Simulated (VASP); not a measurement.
# MnRu (P-6m2) in VASP: a series of runs

One crystal, MnRu, is run at these levels: PBEsol; tasks: single point.

Everything below comes from runs of VASP 6.6.1. Logs are shortened: lines on timing, memory, paths and dates and some standing lists are left out, and cuts for length are marked.

## Step 1: The cell of the first run

The structure is hexagonal, space group P-6m2 (No. 187). The conventional cell has a = 2.396 Å, b = 2.396 Å, c = 3.710 Å, α = 90.00°, β = 90.00°, γ = 120.00°. Mn (site symmetry -6m2) has 6 Ru at 2.31 Å and 6 Mn at 2.40 Å as nearest neighbours. Ru (site symmetry -6m2) has 6 Mn at 2.31 Å and 6 Ru at 2.40 Å as nearest neighbours.

The cell comes from a database or a generator and needn't be the stable form of this composition.

## Step 2: Single point, PBEsol, collinear spin, typed start (volume scaled by 0.76, PAW files)

The input, INCAR:

```
PREC     = Accurate       # precision mode
ENCUT    = 520            # plane-wave cutoff, eV
EDIFF    = 1E-6           # SCF threshold, eV
ISMEAR   = -1             # smearing method
SIGMA    = 0.05           # smearing width, eV
LREAL    = False          # projectors in reciprocal space
LASPH    = True           # aspherical terms in the spheres
NELM     = 150            # most SCF steps
ALGO     = Normal         # electronic algorithm
ISIF     = 2              # what is computed and relaxed
LWAVE    = False          # write WAVECAR
LCHARG   = False          # write CHGCAR
ISPIN    = 2              # spin polarisation
MAGMOM   = 4 1.5          # initial moments
LORBIT   = 11             # projections on sites
LMAXMIX  = 4              # l up to which the mixer works
GGA      = PS             # functional
NBANDS   = 24             # bands
```

The input, KPOINTS:

```
Automatic mesh
0
Gamma
  13 13 7
```

The input, POSCAR:

```
MnRu
1.0
    2.3957238689      0.0000000000      0.0000000000
   -1.1978619344      2.0747577309      0.0000000000
    0.0000000000      0.0000000000      3.7101026578
Mn Ru
1 1
Direct
    0.6666666667      0.3333333333      0.5000000000
    0.3333333333      0.6666666667      0.0000000000
```

Potentials or basis: VASP PAW PBE potentials, release 64 (Mn_pv, Ru_pv).

Command:

```sh
cat potpaw_PBE.64/Mn_pv/POTCAR potpaw_PBE.64/Ru_pv/POTCAR > POTCAR
mpirun -np 1 vasp_std > vasp.out
```

OUTCAR:

```text
PREC = Accurate
   ENCUT = 520
   EDIFF = 1E-6
   ISMEAR = -1
   LREAL = False
   LASPH = True
   NELM = 150
   ISIF = 2
   ISPIN = 2
   LORBIT = 11
   GGA = PS

 ion  position               nearest neighbor table
   1  0.667  0.333  0.500-   2 2.31   2 2.31   2 2.31   2 2.31   2 2.31   2 2.31
   2  0.333  0.667  0.000-   1 2.31   1 2.31   1 2.31   1 2.31   1 2.31   1 2.31

  LATTYP: Found a hexagonal cell.
 ALAT       =     2.3957238689
 C/A-ratio  =     1.5486353440

  Lattice vectors:

 A1 = (   2.3957238689,   0.0000000000,   0.0000000000)
 A2 = (  -1.1978619344,   2.0747577309,   0.0000000000)
 A3 = (   0.0000000000,   0.0000000000,   3.7101026578)

Analysis of symmetry for initial positions (statically):
=====================================================================
 Subroutine PRICEL returns:
 Original cell was already a primitive cell.

 Routine SETGRP: Setting up the symmetry group for a
 hexagonal supercell.

 Subroutine GETGRP returns: Found 12 space group operations
 (whereof 12 operations were pure point group operations)
 out of a pool of 24 trial point group operations.

The static configuration has the point symmetry D_3h.

Analysis of symmetry for dynamics (positions and initial velocities):
=====================================================================
 Subroutine PRICEL returns:
 Original cell was already a primitive cell.

 Routine SETGRP: Setting up the symmetry group for a
 hexagonal supercell.

 Subroutine GETGRP returns: Found 12 space group operations
 (whereof 12 operations were pure point group operations)
 out of a pool of 24 trial point group operations.

The dynamic configuration has the point symmetry D_3h.

Analysis of structural, dynamic, and magnetic symmetry:
=====================================================================
 Subroutine PRICEL returns:
 Original cell was already a primitive cell.

 Routine SETGRP: Setting up the symmetry group for a
 hexagonal supercell.

 Subroutine GETGRP returns: Found 12 space group operations
 (whereof 12 operations were pure point group operations)
 out of a pool of 24 trial point group operations.

The overall configuration has the point symmetry D_3h.

 Subroutine INISYM returns: Found 12 space group operations
 (whereof 12 operations are pure point group operations),
 and found     1 'primitive' translations

----------------------------------------------------------------------------------------

                                     Primitive cell

  volume of cell :      18.4412

  direct lattice vectors                    reciprocal lattice vectors
     2.395723869  0.000000000  0.000000000     0.417410376  0.240991993  0.000000000
    -1.197861934  2.074757731  0.000000000     0.000000000  0.481983985  0.000000000
     0.000000000  0.000000000  3.710102658     0.000000000  0.000000000  0.269534321

  length of vectors
     2.395723869  2.395723869  3.710102658     0.481983985  0.481983985  0.269534321

  position of ions in fractional coordinates (direct lattice)
     0.666666667  0.333333333  0.500000000
     0.333333333  0.666666667  0.000000000

  ion indices of the primitive-cell ions
   primitive index   ion index
                 1           1
                 2           2

----------------------------------------------------------------------------------------

 KPOINTS: Automatic mesh

Automatic generation of k-mesh.
 Grid dimensions read from file:
 generate k-points for:   13   13    7

 Generating k-lattice:

  Cartesian coordinates                     Fractional coordinates (reciprocal lattice)
     0.032108490  0.018537846  0.000000000     0.076923077  0.000000000  0.000000000
     0.000000000  0.037075691  0.000000000     0.000000000  0.076923077  0.000000000
     0.000000000  0.000000000  0.038504903     0.000000000  0.000000000  0.142857143

  Length of vectors
     0.037075691  0.037075691  0.038504903

  Shift w.r.t. Gamma in fractional coordinates (k-lattice)
     0.000000000  0.000000000  0.000000000

 Subroutine IBZKPT returns following result:
 ===========================================

 Found     84 irreducible k-points:

 Following reciprocal coordinates:
            Coordinates               Weight
  0.000000  0.000000  0.000000      1.000000
  0.076923  0.000000  0.000000      6.000000
  0.153846  0.000000  0.000000      6.000000
  0.230769  0.000000  0.000000      6.000000
  0.307692  0.000000  0.000000      6.000000
  0.384615  0.000000  0.000000      6.000000
[... 16 lines left out ...]
  0.076923  0.000000  0.142857     12.000000
  0.153846  0.000000  0.142857     12.000000
 [... further k-points ...]
   k-points           NKPTS =     84   k-points in BZ     NKDIM =     84   number of bands    NBANDS=     24
   number of dos      NEDOS =    301   number of ions     NIONS =      2
   total plane-waves  NPLWV =   9072
   dimension x,y,z NGX =    18 NGY =   18 NGZ =   28
   dimension x,y,z NGXF=    36 NGYF=   36 NGZF=   56
   ions per type =               1   1
   NGX,Y,Z   is equivalent  to a cutoff of  12.49, 12.49, 12.55 a.u.
   NGXF,Y,Z  is equivalent  to a cutoff of  24.98, 24.98, 25.09 a.u.
 SYSTEM =  unknown system
   PREC   = accura    normal or accurate (medium, high low for compatibility)
   ISTART =      0    job   : 0-new  1-cont  2-samecut
   ICHARG =      2    charge: 1-file 2-atom 10-const
   ISPIN  =      2    spin polarized calculation?
   LNONCOLLINEAR =      F non collinear calculations
   LSORBIT =      F    spin-orbit coupling
   LASPH  =      T    aspherical Exc in radial PAW
   ENCUT  =  520.0 eV  38.22 Ry    6.18 a.u.   4.45  4.45  6.90*2*pi/ulx,y,z
   NELM   =    150;   NELMIN=  2; NELMDL= -5     # of ELM steps
   EDIFF  = 0.1E-05   stopping-criterion for ELM
   LREAL  =      F    real-space projection
   EDIFFG = 0.1E-04   stopping-criterion for IOM
   NSW    =      0    number of steps for IOM
   IBRION =     -1    ionic relax: 0-MD 1-quasi-New 2-CG
   NFREE  =      0    steps in history (QN), initial steepest desc. (CG)
   ISIF   =      2    stress and relaxation
   ISYM   =      2    0-nonsym 1-usesym 2-fastsym
   POTIM  = 0.5000    time-step for ionic-motion
   TEBEG  =    0.0;   TEEND  =   0.0 temperature during run
   PSTRESS=    0.0 pullay stress
   NELECT =      27.0000    total number of electrons
   NUPDOWN=      -1.0000    fix difference up-down
   EMIN   =  10.00;   EMAX   =-10.00  energy-range for DOS
   EFERMI =   0.00;   METHOD = LEGACY
   ISMEAR =    -1;   SIGMA  =   0.05  broadening in eV -4-tet -1-fermi 0-gaus
   EFERMI_NEDOS =   21; number of points for ismear=-14 and -15
   IALGO  =     38    algorithm
   IMIX   =      4    mixing-type and parameters
     AMIX     =   0.40;   BMIX     =  1.00
     AMIX_MAG =   1.60;   BMIX_MAG =  1.00
  volume/ion in A,a.u.               =       9.22        62.22
  Fermi-wavevector in a.u.,A,eV,Ry     =   1.858943  3.512893 47.017229  3.455669
  Thomas-Fermi vector in A             =   2.907280
   LORBIT       =     11    0 simple, 1 ext, 2 COOP (PROOUT), +10 PAW based schemes
   GGA     = PS    functional components
   LHFCALC =     F    Hartree Fock is set to
   AEXX    =    0.0000 exact exchange contribution
   IVDW    =     0    specifies the selected vdW correction
   LEPSILON=     F    determine dielectric tensor
   LRPA    =     F    only Hartree local field effects (RPA)
 spin polarized calculation
  energy-cutoff  :      520.00
  volume of cell :       18.44
 maximum number of plane-waves:       523
 NGX is ok and might be reduce to    18
   NGX =  9   NGY =  9   NGZ = 13

 number of electron      27.0000000 magnetization      -0.0057257

 number of electron      27.0000000 magnetization       0.0000402

 Free energy of the ion-electron system (eV)
  ---------------------------------------------------
  ext. energy  EPLUGINS =         0.00000000
  ---------------------------------------------------
  free energy    TOTEN  =       -17.77100696 eV

  energy without entropy =      -17.76057285  energy(sigma->0) =      -17.76578991

 E-fermi :  16.7677     XC(G=0): -16.0034

 val. band max:       16.7493252465   @ k =   0.4615   0.0000   0.4286
 cond. band min:      16.7711972075   @ k =   0.1538   0.0000   0.2857
 fundamental gap:      0.0218719609
 Fermi energy:        16.7677195993

 spin component 1

 k-point     1 :       0.0000    0.0000    0.0000
  band No.  band energies     occupation
      1     -31.5980      1.00000
      2     -30.7088      1.00000
      3     -30.7088      1.00000
      4     -26.5671      1.00000
      5     -25.6085      1.00000
      6     -25.6085      1.00000
[... 16 lines left out ...]
     23      40.4069      0.00000
     24      44.0423      0.00000
[... 598 lines left out ...]
      2     -30.8981      1.00000
      3     -30.7523      1.00000
      4     -26.5999      1.00000
      5     -26.1428      1.00000
      6     -25.7277      1.00000
[... 16 lines left out ...]
     23      38.7652      0.00000
     24      41.0515      0.00000

 [... further k-points ...]

 spin component 2

 k-point     1 :       0.0000    0.0000    0.0000
  band No.  band energies     occupation
      1     -31.5979      1.00000
      2     -30.7088      1.00000
      3     -30.7088      1.00000
      4     -26.5672      1.00000
      5     -25.6085      1.00000
      6     -25.6085      1.00000
[... 16 lines left out ...]
     23      40.4069      0.00000
     24      44.0423      0.00000
[... 598 lines left out ...]
      2     -30.8980      1.00000
      3     -30.7522      1.00000
      4     -26.6000      1.00000
      5     -26.1428      1.00000
      6     -25.7277      1.00000
[... 16 lines left out ...]
     23      38.7651      0.00000
     24      41.0569      0.00000

 [... further k-points ...]
[... 5 lines left out ...]
  --------------------------------------------------------------------------------------
  -------------------------------------------------------------------------------------
  Total       17.4649539     17.4649539     17.9901774      0.0000000      0.0000000      0.0000000
  in kB     1517.3576148   1517.3576147   1562.9891063      0.0000000      0.0000000      0.0000000
  external PRESSURE =    1532.5681119 kB  Pullay stress =       0.0000000 kB

 VOLUME and BASIS-vectors are now :
 -----------------------------------------------------------------------------
  energy-cutoff  :      520.00
  volume of cell :       18.44
      direct lattice vectors                 reciprocal lattice vectors
     2.395723869  0.000000000  0.000000000     0.417410376  0.240991993  0.000000000
    -1.197861934  2.074757731  0.000000000     0.000000000  0.481983985  0.000000000
     0.000000000  0.000000000  3.710102658     0.000000000  0.000000000  0.269534321

 POSITION                                       TOTAL-FORCE (eV/Angst)
 -----------------------------------------------------------------------------------
      1.19786      0.69159      1.85505         0.000000     -0.000000      0.000000
     -0.00000      1.38317      0.00000        -0.000000      0.000000      0.000000
 -----------------------------------------------------------------------------------
    total drift:                                0.000000     -0.000000     -0.000000

  FREE ENERGIE OF THE ION-ELECTRON SYSTEM (eV)
  ---------------------------------------------------
  free  energy   TOTEN  =       -17.7710069583 eV

  energy  without entropy=      -17.7605728538  energy(sigma->0) =      -17.76578991

 total charge

# of ion       s       p       d       tot
------------------------------------------
    1        0.516   6.584   5.506  12.606
    2        0.580   6.562   6.464  13.606
--------------------------------------------------
tot          1.096  13.146  11.970  26.212

 magnetization (x)

# of ion       s       p       d       tot
------------------------------------------
    1       -0.000   0.000   0.000   0.000
    2       -0.000  -0.000  -0.000  -0.000
--------------------------------------------------
tot         -0.000   0.000   0.000   0.000
```

Run time: 48 s. Hardware: 1 thread of Intel Xeon Platinum 8488C (Sapphire Rapids), shared host; peak memory 0.18 GiB.

What came out:

```yaml
Free_energy: -17.7710 eV
Pressure: 153.3 GPa
Band_gap_on_the_k_mesh: none (metal or under the smearing width)
Net_moment: 0.00 μB per cell
Valence_electrons_inside_the_program's_atomic_spheres: Mn 12.61; Ru 13.61
```

Stress tensor (GPa, compression positive):
```
151.74   0.00   0.00
  0.00 151.74   0.00
  0.00   0.00 156.30
```

Levels at points of the mesh, in eV from the Fermi level:
Spin up:
```tsv
k point	band 9	band 10	band 11	band 12	band 13	band 14	band 15	band 16	band 17	band 18
(0.00, 0.00, 0.00)	-3.55	-3.55	-1.89	-1.19	-1.19	-1.15	-1.15	2.11	2.11	2.25
```
Spin down:
```csv
k point,band 11,band 12,band 13,band 14,band 15,band 16
"(0.00, 0.00, 0.00)",-1.89,-1.19,-1.19,-1.15,-1.15,2.11
```

Caveat: the starting moments collapsed, and a magnetic state may lie lower; the cell as given lies far from equilibrium; so large a pressure means that the cell lies far from this level's equilibrium, or that cutoff or potentials fall short; the potentials were made for another functional, which shifts forces and pressure.

## Step 3: Single point, PBEsol, collinear spin, typed start (volume scaled by 0.82, PAW files)

The input, INCAR:

```
PREC = Accurate
ENCUT = 520
EDIFF = 1E-6
ISMEAR = -1
SIGMA = 0.05
LREAL = False
LASPH = True
NELM = 150
ALGO = Normal
ISIF = 2
LWAVE = False
LCHARG = False
ISPIN = 2
MAGMOM = 4 1.5
LORBIT = 11
LMAXMIX = 4
GGA = PS
NBANDS = 24
```

KPOINTS is that of step 2.

The input, POSCAR:

```
MnRu
1.0
    2.4571792914      0.0000000000      0.0000000000
   -1.2285896457      2.1279796880      0.0000000000
    0.0000000000      0.0000000000      3.8052746972
Mn Ru
1 1
Direct
    0.6666666667      0.3333333333      0.5000000000
    0.3333333333      0.6666666667      0.0000000000
```

Potentials or basis: VASP PAW PBE potentials, release 64 (Mn_pv, Ru_pv).

Command:

```sh
cat potpaw_PBE.64/Mn_pv/POTCAR potpaw_PBE.64/Ru_pv/POTCAR > POTCAR
mpirun -np 1 vasp_std > vasp.out
```

Run time: 53 s. Hardware: 1 thread of Intel Xeon Platinum 8488C (Sapphire Rapids), shared host; peak memory 0.18 GiB.

The run converged. Its results:

| Property | Result |
| --- | --- |
| Free energy | -18.8684 eV |
| Pressure | 91.5 GPa |
| Band gap on the k mesh | none (metal or under the smearing width) |
| Net moment | 0.00 μB per cell |
| Valence electrons inside the program's atomic spheres | Mn 12.37; Ru 13.35 |

Stress tensor (GPa, compression positive):
```
90.31  0.00  0.00
 0.00 90.31  0.00
 0.00  0.00 93.87
```

Levels at points of the mesh, in eV from the Fermi level:
Spin up:
| k point | band 10 | band 11 | band 12 | band 13 | band 14 | band 15 | band 16 | band 17 |
| --- | --- | --- | --- | --- | --- | --- | --- | --- |
| (0.00, 0.00, 0.00) | -3.17 | -1.66 | -1.05 | -1.05 | -1.01 | -1.01 | 1.92 | 1.92 |
Spin down:
| k point | band 9 | band 10 | band 11 | band 12 | band 13 | band 14 | band 15 | band 16 | band 17 | band 18 |
| --- | --- | --- | --- | --- | --- | --- | --- | --- | --- | --- |
| (0.00, 0.00, 0.00) | -3.17 | -3.17 | -1.66 | -1.05 | -1.05 | -1.01 | -1.01 | 1.92 | 1.92 | 1.93 |

Caveat: the starting moments collapsed, and a magnetic state may lie lower; the cell as given lies far from equilibrium; so large a pressure means that the cell lies far from this level's equilibrium, or that cutoff or potentials fall short; the potentials were made for another functional, which shifts forces and pressure.

## Step 4: Single point, PBEsol, collinear spin, typed start (volume scaled by 0.88, PAW files)

The input, INCAR:

```
SYSTEM = MnRu
PREC     = Accurate       ! precision mode
ENCUT    = 520            ! plane-wave cutoff, eV
EDIFF    = 1E-6           ! SCF threshold, eV
ISMEAR   = -1             ! smearing method
SIGMA    = 0.05           ! smearing width, eV
LREAL    = .FALSE.        ! projectors in reciprocal space
LASPH    = .TRUE.         ! aspherical terms in the spheres
NELM     = 150            ! most SCF steps
ALGO     = Normal         ! electronic algorithm
ISIF     = 2              ! what is computed and relaxed
LWAVE    = .FALSE.        ! write WAVECAR
LCHARG   = .FALSE.        ! write CHGCAR
ISPIN    = 2              ! spin polarisation
MAGMOM   = 4 1.5          ! initial moments
LORBIT   = 11             ! projections on sites
LMAXMIX  = 4              ! l up to which the mixer works
GGA      = PS             ! functional
NBANDS   = 24             ! bands
```

The input, KPOINTS:

```
regular mesh
0
G
  13 13 7
  0 0 0
```

The input, POSCAR:

```
MnRu
1.0
    2.5157054258      0.0000000000      0.0000000000
   -1.2578527129      2.1786648072      0.0000000000
    0.0000000000      0.0000000000      3.8959103375
Mn Ru
1 1
Direct
    0.6666666667      0.3333333333      0.5000000000
    0.3333333333      0.6666666667      0.0000000000
```

Command:

```sh
cat potpaw_PBE.64/Mn_pv/POTCAR potpaw_PBE.64/Ru_pv/POTCAR > POTCAR
mpirun -np 1 vasp_std > vasp.out
```

It took 58 s on 1 thread of Intel Xeon Platinum 8488C (Sapphire Rapids), shared host; peak memory 0.19 GiB.

Results (log left out):

```
Free energy                                           : -19.4926 eV
Pressure                                              : 48.1 GPa
Band gap on the k mesh                                : none (metal or under the smearing width)
Net moment                                            : 0.00 μB per cell
Valence electrons inside the program's atomic spheres : Mn 12.18; Ru 13.13
```

Stress tensor (GPa, compression positive):
```
47.14  0.00  0.00
 0.00 47.14  0.00
 0.00  0.00 49.88
```

Levels at points of the mesh, in eV from the Fermi level:
Spin up:
| k point | band 9 | band 10 | band 11 | band 12 | band 13 | band 14 | band 15 | band 16 | band 17 | band 18 |
| --- | --- | --- | --- | --- | --- | --- | --- | --- | --- | --- |
| (0.00, 0.00, 0.00) | -2.85 | -2.85 | -1.47 | -0.94 | -0.94 | -0.89 | -0.89 | 1.70 | 1.75 | 1.75 |
Spin down:
```tsv
k point	band 11	band 12	band 13	band 14	band 15	band 16
(0.00, 0.00, 0.00)	-1.47	-0.94	-0.94	-0.89	-0.89	1.70
```

Caveat: the starting moments collapsed, and a magnetic state may lie lower; so large a pressure means that the cell lies far from this level's equilibrium, or that cutoff or potentials fall short; the potentials were made for another functional, which shifts forces and pressure.

[end of part 1 of 2]
